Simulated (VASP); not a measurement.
Wanted: the native input for a VASP 6.6.1 run.

| Item | Value |
| --- | --- |
| Task | single point |
| Functional | PBE |
| Potentials or basis | VASP PAW PBE potentials, release 64 (Rb_sv, Pt, Cl) |
| Cutoff | 520 eV |
| k mesh | 3 × 3 × 3 |
| Occupations | gaussian, width 0.1 eV |
| Spin | no spin polarisation |
| Dipole correction | no |
| Further INCAR settings | ALGO = Fast; EDIFF = 1e-06; NBANDS = 42 |

The structure of Rb2PtCl5 (a cell with a defect) lies in POSCAR:

```
Rb2PtCl5
1.0
    0.0000000000      4.9657420000      4.9657420000
    4.9657420000      0.0000000000      4.9657420000
    4.9657420000      4.9657420000      0.0000000000
Rb Pt Cl
2 1 5
Direct
    0.2701047497      0.2713649843      0.2173796987
    0.7294886645      0.7310352612      0.7578673036
    0.0101685710     -0.0090136580      0.0170156847
    0.7347089317      0.2662466153      0.2421388385
    0.2259749902      0.7753392142      0.2720390024
    0.8753317228      0.1254675535      0.7171015933
    0.2469283543      0.2240804093      0.7727027502
    0.7774868288      0.7538247054      0.2423007478
```

These files were run (other wordings do the same):

INCAR

```
ALGO = Fast
EDIFF = 1E-6
ENCUT = 520
GGA = PE
ISIF = 2
ISMEAR = 0
LASPH = True
LCHARG = False
LREAL = False
LWAVE = False
NBANDS = 42
NELM = 100
PREC = Accurate
SIGMA = 0.1
```

KPOINTS

```
k-points
0
Gamma
  3 3 3
```

Potentials or basis: VASP PAW PBE potentials, release 64 (Rb_sv, Pt, Cl).

Command:

```console
$ cat potpaw_PBE.64/Rb_sv/POTCAR potpaw_PBE.64/Pt/POTCAR potpaw_PBE.64/Cl/POTCAR > POTCAR
$ mpirun -np 1 vasp_std > vasp.out
```

It gave:

* Pressure: 0.8 GPa
* Largest force: 0.367 eV/Å
* Band gap on the k mesh: none (metal or under the smearing width)

Caveat: the k mesh is coarse (spacing up to 0.37 Å⁻¹), so the values aren't converged; an odd number of electrons without spin polarisation forces a metal; a magnetic or distorted state may lie lower.

It took 2.9 min on 1 thread of Intel(R) Xeon(R) Platinum 8559C (Emerald Rapids), with other jobs on the host, peak memory 0.46 GiB.
